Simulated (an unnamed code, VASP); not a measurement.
# ZnSe (Stilleite) in two plane-wave programs

Wanted: the spread between two codes on one cell, functional and k mesh. The cell is taken from a series of runs on this material, whose earlier steps may have relaxed, scaled, displaced or heated it; both programs get it as it stands.

Method: plane waves, with VASP 6.6.1 beside it; LDA, in the unnamed code.

## Step 1: Starting point

Symmetry: R3m, No. 160, trigonal system. The conventional cell has a = 4.015 Å, b = 4.015 Å, c = 9.518 Å, α = 90.00°, β = 90.00°, γ = 120.00°. Zn has 4 Se at 2.42 to 2.44 Å nearest. Nearest to Se lie 4 Zn at 2.42 to 2.44 Å. Farther neighbours and most contacts between anions are not listed.

## Step 2: VASP: zone-centre phonons, LDA

Second derivatives magnify differences that forces hide, and they need a tight electronic threshold.

Lines of VASP's logs that name or quote its potential files are left out.

Contents of INCAR:

```
SYSTEM = ZnSe
PREC = Accurate
ENCUT = 500
EDIFF = 1E-08
NELM = 120
ISMEAR = 0
SIGMA = 0.01
LREAL = .FALSE.
ALGO = Normal
GGA = PW92
NBANDS = 15
LORBIT = 11
LWAVE = .FALSE.
LCHARG = .FALSE.
ISIF = 2
IBRION = 8
LEPSILON = .TRUE.
LASPH = .TRUE.
GGA_COMPAT = .FALSE.
EFERMI = MIDGAP
KPAR = 2
```

Contents of POSCAR:

```
ZnSe
1.0
   -0.0611558408      2.7781930934      2.7781930934
    2.7781930934     -0.0611558408      2.7781930934
    2.7781930934      2.7781930934     -0.0611558408
Zn Se
1 1
Direct
    0.0019032834      0.0019032834      0.0019032834
    0.7480967166      0.7480967166      0.7480967166
```

Contents of KPOINTS:

```
Automatic mesh
0
Gamma
12 12 12
0 0 0
```

Potentials, in the order of the species: Zn and Se (LDA family, release 64).

On the command line:

```sh
$ mpirun -np 2 vasp_std
```

Numbers of over 12 decimals in the logs are rounded to 6 here.

Output:

```text
[banner, memory and clock lines left out]
running    2 mpi-ranks, on    1 nodes
 distrk:  each k-point on    1 cores,    2 groups
 distr:  one band on    1 cores,    1 groups

 POSCAR found type information on POSCAR ZnSe
 POSCAR found :  2 types and       2 ions
|                                                                             |
|               ----> ADVICE to this user running VASP <----                  |
|                                                                             |
|     You enforced a specific xc type in the INCAR file but a different       |
|     [... a line on the potential file left out ...]
|     I HOPE YOU KNOW WHAT YOU ARE DOING!                                     |
|                                                                             |

 LDA part: xc-table for (Slater(with rela. corr.)+PW92), standard interpolation
 POSCAR, INCAR and KPOINTS ok, starting setup
 FFT: planning ... GRIDC
 FFT: planning ... GRID_SOFT
 FFT: planning ... GRID
 WAVECAR not read
 entering main loop
       N       E                     dE             d eps       ncg     rms          rms(c)
DAV:   1     0.848970330081E+02    0.84897E+02   -0.87830E+03  5694   0.135E+03
DAV:   2    -0.213157081633E+01   -0.87029E+02   -0.82588E+02  6265   0.256E+02
DAV:   3    -0.761948499938E+01   -0.54879E+01   -0.54636E+01  6930   0.640E+01
DAV:   4    -0.766669479383E+01   -0.47210E-01   -0.47203E-01  6748   0.633E+00
DAV:   5    -0.766693937644E+01   -0.24458E-03   -0.24458E-03  7364   0.417E-01    0.502E+00
DAV:   6    -0.738679173797E+01    0.28015E+00   -0.58824E-01  8238   0.266E+01    0.381E+00
DAV:   7    -0.736120520910E+01    0.25587E-01   -0.15922E-01  6685   0.399E+00    0.158E+00
DAV:   8    -0.735692799836E+01    0.42772E-02   -0.34480E-03  8527   0.774E-01    0.418E-01
DAV:   9    -0.735637777333E+01    0.55023E-03   -0.92586E-04  6699   0.253E-01    0.581E-02
DAV:  10    -0.735639378222E+01   -0.16009E-04   -0.99181E-05  6960   0.102E-01    0.167E-02
DAV:  11    -0.735638893570E+01    0.48465E-05   -0.11664E-05  8630   0.571E-02    0.390E-03
DAV:  12    -0.735638899582E+01   -0.60124E-07   -0.21641E-06  6804   0.105E-02    0.143E-03
DAV:  13    -0.735638900182E+01   -0.59940E-08   -0.10797E-07  6995   0.370E-03    0.458E-04
DAV:  14    -0.735638900256E+01   -0.73692E-09   -0.49095E-09  4186   0.689E-04
   1 F= -.73563890E+01 E0= -.73563890E+01  d E =0.000000E+00
 Linear response reoptimize wavefunctions to high precision
DAV:   1    -0.735638900252E+01    0.33197E-10   -0.11098E-09  5439   0.581E-04
DAV:   2    -0.735638900255E+01   -0.31378E-10   -0.39523E-10  3479   0.159E-04
 Linear response G [H, r] |phi>, progress :
  Direction:   1
       N       E                     dE             d eps       ncg     rms
RMM:   1    -0.511001265274E+02   -0.51100E+02    0.17956E+02  9290   0.692E+01
RMM:   2    -0.525594000276E+02   -0.14593E+01   -0.90562E+00  9695   0.229E+01
RMM:   3    -0.527346395372E+02   -0.17524E+00   -0.36348E-01 10148   0.474E+00
RMM:   4    -0.527471686761E+02   -0.12529E-01   -0.26113E-02 10669   0.940E-01
RMM:   5    -0.527471168919E+02    0.51784E-04   -0.23103E-03 10813   0.242E-01
RMM:   6    -0.527471456542E+02   -0.28762E-04   -0.53878E-04 11000   0.667E-02
RMM:   7    -0.527471216206E+02    0.24034E-04   -0.81670E-05 10920   0.211E-02
RMM:   8    -0.527471165569E+02    0.50636E-05   -0.73496E-05  9655   0.710E-03
RMM:   9    -0.527471137922E+02    0.27648E-05   -0.18025E-05  8628   0.261E-03
RMM:  10    -0.527471129457E+02    0.84645E-06    0.16062E-05  8046   0.108E-03
RMM:  11    -0.527471129407E+02    0.50054E-08    0.31742E-05  7130   0.558E-04
RMM:  12    -0.527471129036E+02    0.37097E-07    0.45778E-05  6438   0.359E-04
RMM:  13    -0.527471131830E+02   -0.27941E-06    0.46321E-05  5732   0.312E-04
RMM:  14    -0.527471131437E+02    0.39302E-07    0.61156E-05  5214   0.272E-04
RMM:  15    -0.527471130773E+02    0.66387E-07    0.47577E-05  4791   0.273E-04
RMM:  16    -0.527471130877E+02   -0.10329E-07    0.60115E-05  4445   0.264E-04
RMM:  17    -0.527471130969E+02   -0.92061E-08    0.54830E-05  4156   0.278E-04
 Linear response G [H, r] |phi>, progress :
  Direction:   2
       N       E                     dE             d eps       ncg     rms
RMM:   1    -0.541134570927E+02   -0.54113E+02    0.13486E+02  9348   0.668E+01
RMM:   2    -0.570662743400E+02   -0.29528E+01   -0.88009E+00  9582   0.218E+01
RMM:   3    -0.571720103401E+02   -0.10574E+00   -0.36284E-01 10217   0.446E+00
RMM:   4    -0.571774258963E+02   -0.54156E-02   -0.34932E-02 10696   0.904E-01
RMM:   5    -0.571766903057E+02    0.73559E-03   -0.59065E-03 10804   0.235E-01
RMM:   6    -0.571764793057E+02    0.21100E-03   -0.16110E-03 11024   0.662E-02
RMM:   7    -0.571763951790E+02    0.84127E-04   -0.56418E-04 10988   0.213E-02
[...]
RMM:   3    -0.898720328673E+00   -0.42502E-03   -0.58164E-04 10007   0.112E-01
RMM:   4    -0.898730150210E+00   -0.98215E-05   -0.62763E-05 10298   0.241E-02
RMM:   5    -0.898730750558E+00   -0.60035E-06   -0.91743E-06 10223   0.735E-03
RMM:   6    -0.898730744486E+00    0.60718E-08   -0.12523E-06  8625   0.245E-03
RMM:   7    -0.898730830119E+00   -0.85633E-07   -0.39793E-07  6760   0.948E-04
RMM:   8    -0.898730808568E+00    0.21551E-07    0.82125E-08  6763   0.374E-04
[...]
RMM:   5    -0.861301782805E+00   -0.77487E-02   -0.12609E-03 24768   0.193E-01    0.300E-02
RMM:   6    -0.862232666967E+00   -0.93088E-03   -0.65052E-05 23145   0.507E-02    0.170E-02
RMM:   7    -0.862562563060E+00   -0.32990E-03   -0.69670E-06 25102   0.141E-02    0.318E-03
RMM:   8    -0.862605535388E+00   -0.42972E-04   -0.17638E-06 26186   0.319E-03    0.974E-04
RMM:   9    -0.862606509282E+00   -0.97389E-06   -0.32744E-07 24409   0.918E-04    0.294E-04
RMM:  10    -0.862608505365E+00   -0.19961E-05   -0.36256E-08 25091   0.341E-04    0.124E-04
RMM:  11    -0.862608649797E+00   -0.14443E-06   -0.17490E-07 19245   0.113E-04    0.269E-05
RMM:  12    -0.862608546215E+00    0.10358E-06    0.10681E-07 11175   0.571E-05    0.594E-06
 change of polarisation eV/A/(eV/A) component  1 :     1.632     0.293    -0.312
 dielectric tensor                  component  1 :     7.666     1.197    -1.274
 Linear response to external field, progress :
  Direction:   2
       N       E                     dE             d eps       ncg     rms          rms(c)
RMM:   1    -0.802670504842E+00   -0.80267E+00   -0.33340E+00 19814   0.362E+00
RMM:   2    -0.879828392943E+00   -0.77158E-01   -0.14673E-02 25181   0.699E-01    0.141E+00
RMM:   3    -0.839369630128E+00    0.40459E-01   -0.24866E-02 24404   0.861E-01    0.755E-01
RMM:   4    -0.853545612297E+00   -0.14176E-01   -0.28410E-02 25189   0.886E-01    0.142E-01
RMM:   5    -0.861293632846E+00   -0.77480E-02   -0.11780E-03 24766   0.193E-01    0.300E-02
RMM:   6    -0.862231684634E+00   -0.93805E-03   -0.68152E-05 23139   0.508E-02    0.170E-02
RMM:   7    -0.862561694324E+00   -0.33001E-03   -0.49904E-06 25107   0.142E-02    0.319E-03
RMM:   8    -0.862605097092E+00   -0.43403E-04   -0.20425E-06 26199   0.319E-03    0.975E-04
RMM:   9    -0.862606009472E+00   -0.91238E-06   -0.92852E-08 24399   0.920E-04    0.296E-04
RMM:  10    -0.862608015097E+00   -0.20056E-05   -0.14260E-07 25107   0.341E-04    0.125E-04
RMM:  11    -0.862608160894E+00   -0.14580E-06   -0.18377E-08 19215   0.113E-04    0.274E-05
RMM:  12    -0.862608054399E+00    0.10649E-06   -0.41789E-08 11182   0.573E-05    0.601E-06
 change of polarisation eV/A/(eV/A) component  2 :     0.191     1.632    -0.210
 dielectric tensor                  component  2 :     0.779     7.666    -0.857
 Linear response to external field, progress :
  Direction:   3
       N       E                     dE             d eps       ncg     rms          rms(c)
RMM:   1    -0.803353817573E+00   -0.80335E+00   -0.33409E+00 19793   0.362E+00
RMM:   2    -0.879809281039E+00   -0.76455E-01   -0.14581E-02 25177   0.699E-01    0.141E+00
RMM:   3    -0.839379399977E+00    0.40430E-01   -0.24963E-02 24394   0.861E-01    0.755E-01
RMM:   4    -0.853556158371E+00   -0.14177E-01   -0.28504E-02 25184   0.886E-01    0.142E-01
RMM:   5    -0.861304172291E+00   -0.77480E-02   -0.12626E-03 24778   0.193E-01    0.300E-02
RMM:   6    -0.862231327828E+00   -0.92716E-03   -0.56698E-05 23139   0.506E-02    0.170E-02
RMM:   7    -0.862562028048E+00   -0.33070E-03   -0.69350E-06 25090   0.141E-02    0.316E-03
RMM:   8    -0.862605002116E+00   -0.42974E-04   -0.14355E-06 26197   0.318E-03    0.974E-04
RMM:   9    -0.862605970215E+00   -0.96810E-06   -0.43165E-07 24395   0.909E-04    0.293E-04
RMM:  10    -0.862607970774E+00   -0.20006E-05   -0.11877E-07 25111   0.339E-04    0.123E-04
RMM:  11    -0.862608097946E+00   -0.12717E-06   -0.80592E-08 19174   0.112E-04    0.267E-05
RMM:  12    -0.862607992153E+00    0.10579E-06   -0.21196E-07 11182   0.568E-05    0.582E-06
 change of polarisation eV/A/(eV/A) component  3 :     0.293    -0.312     1.632
 dielectric tensor                  component  3 :     1.197    -1.274     7.666
 Linear response DOF=           2
 Linear response progress:
  Degree of freedom:   1/  2
       N       E                     dE             d eps       ncg     rms          rms(c)
RMM:   1    -0.212957917601E+00   -0.21296E+00   -0.11573E-02 19917   0.204E+00
RMM:   2    -0.211227860596E+00    0.17301E-02   -0.24601E-03 22806   0.372E-01    0.861E-02
RMM:   3    -0.210972699096E+00    0.25516E-03   -0.30940E-05 25810   0.460E-02    0.517E-02
RMM:   4    -0.210660748073E+00    0.31195E-03   -0.16371E-05 26741   0.275E-02    0.262E-03
RMM:   5    -0.210674477396E+00   -0.13729E-04   -0.12861E-07 27705   0.502E-03    0.957E-04
RMM:   6    -0.210675727105E+00   -0.12497E-05   -0.17311E-07 27924   0.136E-03    0.323E-04
RMM:   7    -0.210674813809E+00    0.91330E-06   -0.64366E-09 27198   0.285E-04    0.126E-04
RMM:   8    -0.210674741157E+00    0.72652E-07   -0.19877E-08 26315   0.119E-04    0.122E-05
RMM:   9    -0.210674753100E+00   -0.11942E-07   -0.95663E-10 26853   0.413E-05    0.569E-06
RMM:  10    -0.210674754169E+00   -0.10691E-08   -0.41942E-09 26487   0.179E-05    0.204E-06
 first order change of Fermi-energy   0.32344E+00
 force on displaced ion       1 direction 1 :  -5.801  -0.124  -0.124
 Born effective charge ion    1 direction 1 :   2.013  -0.037  -0.037
 Linear response progress:
  Degree of freedom:   2/  2
       N       E                     dE             d eps       ncg     rms          rms(c)
RMM:   1    -0.826404822267E-01   -0.82640E-01    0.10484E-01 34587   0.173E+00
RMM:   2    -0.821238176884E-01    0.51666E-03   -0.31801E-03 22455   0.490E-01    0.117E-01
RMM:   3    -0.822780001253E-01   -0.15418E-03   -0.16728E-04 25123   0.101E-01    0.643E-02
RMM:   4    -0.825604867206E-01   -0.28249E-03   -0.37505E-05 25462   0.447E-02    0.797E-03
RMM:   5    -0.825665765174E-01   -0.60898E-05   -0.21406E-07 25671   0.861E-03    0.381E-03
RMM:   6    -0.825579974280E-01    0.85791E-05    0.12237E-07 25538   0.226E-03    0.159E-03
RMM:   7    -0.825541671734E-01    0.38303E-05   -0.45484E-08 25741   0.869E-04    0.295E-04
RMM:   8    -0.825560644181E-01   -0.18972E-05    0.33987E-10 26649   0.282E-04    0.411E-05
RMM:   9    -0.825562124589E-01   -0.14804E-06    0.11626E-09 26456   0.892E-05    0.134E-05
RMM:  10    -0.825560989809E-01    0.11348E-06    0.26263E-09 26602   0.235E-05    0.558E-06
RMM:  11    -0.825561176900E-01   -0.18709E-07    0.31029E-10 23967   0.993E-06    0.219E-06
RMM:  12    -0.825561256816E-01   -0.79916E-08    0.16878E-09 17986   0.506E-06    0.332E-07
 first order change of Fermi-energy  -0.32296E+00
 force on displaced ion       2 direction 1 :  -5.784  -0.134  -0.134
 Born effective charge ion    2 direction 1 :  -2.019   0.036   0.036
 Born effective charges drift removed
 Linear response finished
```

OUTCAR, selected parts (step 2):

```text
ion  position               nearest neighbor table
   1  0.002  0.002  0.002-   2 2.42   2 2.44   2 2.44   2 2.44
   2  0.748  0.748  0.748-   1 2.42   1 2.44   1 2.44   1 2.44

  LATTYP: Found a trigonal (rhomboedric) cell.
 ALAT       =     3.9294342806
 COS(alpha) =     0.4778714089

 Subroutine GETGRP returns: Found  6 space group operations
 (whereof  6 operations were pure point group operations)

The static configuration has the point symmetry C_3v.

 Found    189 irreducible k-points:

   k-points           NKPTS =    189   k-points in BZ     NKDIM =    189   number of bands    NBANDS=     15

   dimension x,y,z NGX =    30 NGY =   30 NGZ =   30
   dimension x,y,z NGXF=    60 NGYF=   60 NGZF=   60

   ENCUT  =  500.0 eV  36.75 Ry    6.06 a.u.   7.16  7.16  7.16*2*pi/ulx,y,z

   NELECT =      18.0000    total number of electrons

 k-points in reciprocal lattice and weights: Automatic mesh
   0.00000000  0.00000000  0.00000000       0.001
   0.08333333  0.00000000 -0.00000000       0.003
   0.16666667 -0.00000000 -0.00000000       0.003
   0.25000000 -0.00000000 -0.00000000       0.003
   0.33333333  0.00000000  0.00000000       0.003
   0.41666667  0.00000000  0.00000000       0.003
   0.50000000 -0.00000000 -0.00000000       0.002
   0.08333333  0.08333333 -0.00000000       0.003
   0.16666667  0.08333333  0.00000000       0.007
[...]
-0.41666667  0.50000000  0.41666667       0.003
   0.50000000  0.50000000  0.50000000       0.001

 average (electrostatic) potential at core
       1 -38.0374       2 -61.9973

  Total       -0.4140947     -0.4140947     -0.4140947      0.2501628      0.2501628      0.2501628
  in kB      -14.9756892    -14.9756892    -14.9756892      9.0471100      9.0471100      9.0471100
  external PRESSURE =     -14.9756892 kB  Pullay stress =       0.0000000 kB

  energy-cutoff  :      500.00
  volume of cell :       44.30
      direct lattice vectors                 reciprocal lattice vectors
    -0.061155841  2.778193093  2.778193093    -0.174136946  0.178056470  0.178056470
     2.778193093 -0.061155841  2.778193093     0.178056470 -0.174136946  0.178056470
     2.778193093  2.778193093 -0.061155841     0.178056470  0.178056470 -0.174136946

 POSITION                                       TOTAL-FORCE (eV/Angst)
 -----------------------------------------------------------------------------------
      0.01046      0.01046      0.01046         0.001529      0.001529      0.001529
      4.11096      4.11096      4.11096        -0.001529     -0.001529     -0.001529
 -----------------------------------------------------------------------------------
    total drift:                               -0.000308     -0.000308     -0.000309

 MACROSCOPIC STATIC DIELECTRIC TENSOR (including local field effects in DFT)
 ------------------------------------------------------
           7.666129    -0.038479    -0.038479
          -0.038479     7.666129    -0.038479
          -0.038479    -0.038479     7.666129
 ------------------------------------------------------

 PIEZOELECTRIC TENSOR (including local field effects)  for field in x, y, z        (C/m^2)
          XX          YY          ZZ          XY          YZ          ZX
  --------------------------------------------------------------------------------
  x     0.03897    -0.02930    -0.02930     0.00491     0.70527     0.00491
  y    -0.02930     0.03897    -0.02930     0.00491     0.00491     0.70527
  z    -0.02930    -0.02930     0.03897     0.70527     0.00491     0.00491

 BORN EFFECTIVE CHARGES (including local field effects) (in |e|, cummulative output)
 ---------------------------------------------------------------------------------
 ion    1
    1     2.01627    -0.03674    -0.03674
    2    -0.03674     2.01627    -0.03674
    3    -0.03674    -0.03674     2.01627
 ion    2
    1    -2.01627     0.03674     0.03674
    2     0.03674    -2.01627     0.03674
    3     0.03674     0.03674    -2.01627

 Eigenvectors and eigenvalues of the dynamical matrix
 ----------------------------------------------------

   1 f  =    6.429766 THz    40.399410 2PiTHz  214.473900 cm-1    26.591363 meV
             X         Y         Z           dx          dy          dz
      0.010459  0.010459  0.010459    -0.426959   -0.426959   -0.426959
      4.110964  4.110964  4.110964     0.388638    0.388638    0.388638

   2 f  =    6.221199 THz    39.088943 2PiTHz  207.516847 cm-1    25.728798 meV
             X         Y         Z           dx          dy          dz
      0.010459  0.010459  0.010459    -0.347047   -0.255141    0.602188
      4.110964  4.110964  4.110964     0.315079    0.231639   -0.546718

   3 f  =    6.221199 THz    39.088943 2PiTHz  207.516847 cm-1    25.728798 meV
             X         Y         Z           dx          dy          dz
      0.010459  0.010459  0.010459    -0.494979    0.548041   -0.053062
      4.110964  4.110964  4.110964     0.449384   -0.497559    0.048174

   4 f/i=    0.000794 THz     0.004987 2PiTHz    0.026475 cm-1     0.003282 meV
             X         Y         Z           dx          dy          dz
      0.010459  0.010459  0.010459     0.388638    0.388638    0.388638
      4.110964  4.110964  4.110964     0.426959    0.426959    0.426959

   5 f/i=    0.007279 THz     0.045738 2PiTHz    0.242814 cm-1     0.030105 meV
             X         Y         Z           dx          dy          dz
      0.010459  0.010459  0.010459    -0.508758    0.432676    0.076082
      4.110964  4.110964  4.110964    -0.560377    0.476575    0.083802

   6 f/i=    0.007279 THz     0.045738 2PiTHz    0.242814 cm-1     0.030105 meV
             X         Y         Z           dx          dy          dz
      0.010459  0.010459  0.010459    -0.205879   -0.337658    0.543537
      4.110964  4.110964  4.110964    -0.226768   -0.371917    0.598684

 MACROSCOPIC STATIC DIELECTRIC TENSOR IONIC CONTRIBUTION
 ------------------------------------------------------
           2.875979    -0.164010    -0.164010
          -0.164010     2.875979    -0.164010
          -0.164010    -0.164010     2.875979
 ------------------------------------------------------

 ELASTIC MODULI CONTR FROM IONIC RELAXATION (kBar)
 Direction    XX          YY          ZZ          XY          YZ          ZX
 --------------------------------------------------------------------------------
 XX          -3.1511     -3.1371     -3.1371    -14.1333    -15.6591    -14.2260
 YY          -3.1371     -3.1511     -3.1371    -14.2260    -14.1333    -15.6591
 ZZ          -3.1371     -3.1371     -3.1511    -15.6591    -14.2260    -14.1333
 XY         -14.1333    -14.2260    -15.6591   -172.8349    -16.3722    -16.3722
 YZ         -15.6591    -14.1333    -14.2260    -16.3722   -172.8349    -16.3722
 ZX         -14.2260    -15.6591    -14.1333    -16.3722    -16.3722   -172.8349
 --------------------------------------------------------------------------------

 PIEZOELECTRIC TENSOR IONIC CONTR  for field in x, y, z        (C/m^2)
          XX          YY          ZZ          XY          YZ          ZX
  --------------------------------------------------------------------------------
  x    -0.05270    -0.04656    -0.04656     0.00930    -0.65901    -0.03131
  y    -0.04656    -0.05270    -0.04656    -0.03131     0.00930    -0.65901
  z    -0.04656    -0.04656    -0.05270    -0.65901    -0.03131     0.00930
```

(Continued in part 2 of 2.)

[Lines on the potential files, build, host, timing and source positions are cut from VASP's logs without a mark.]

[Logs are printed without paths, hosts, clocks, repeated set-up lines and the standing remarks that a program may print on its own settings, such as how far it seeks lower states.]

[Hosts, paths, dates, database ids (printed as entryN), source tags and the programs' standing remarks are cut or masked in the printed files.]

[VASP runs that did not converge can be left out without a line of their own.]
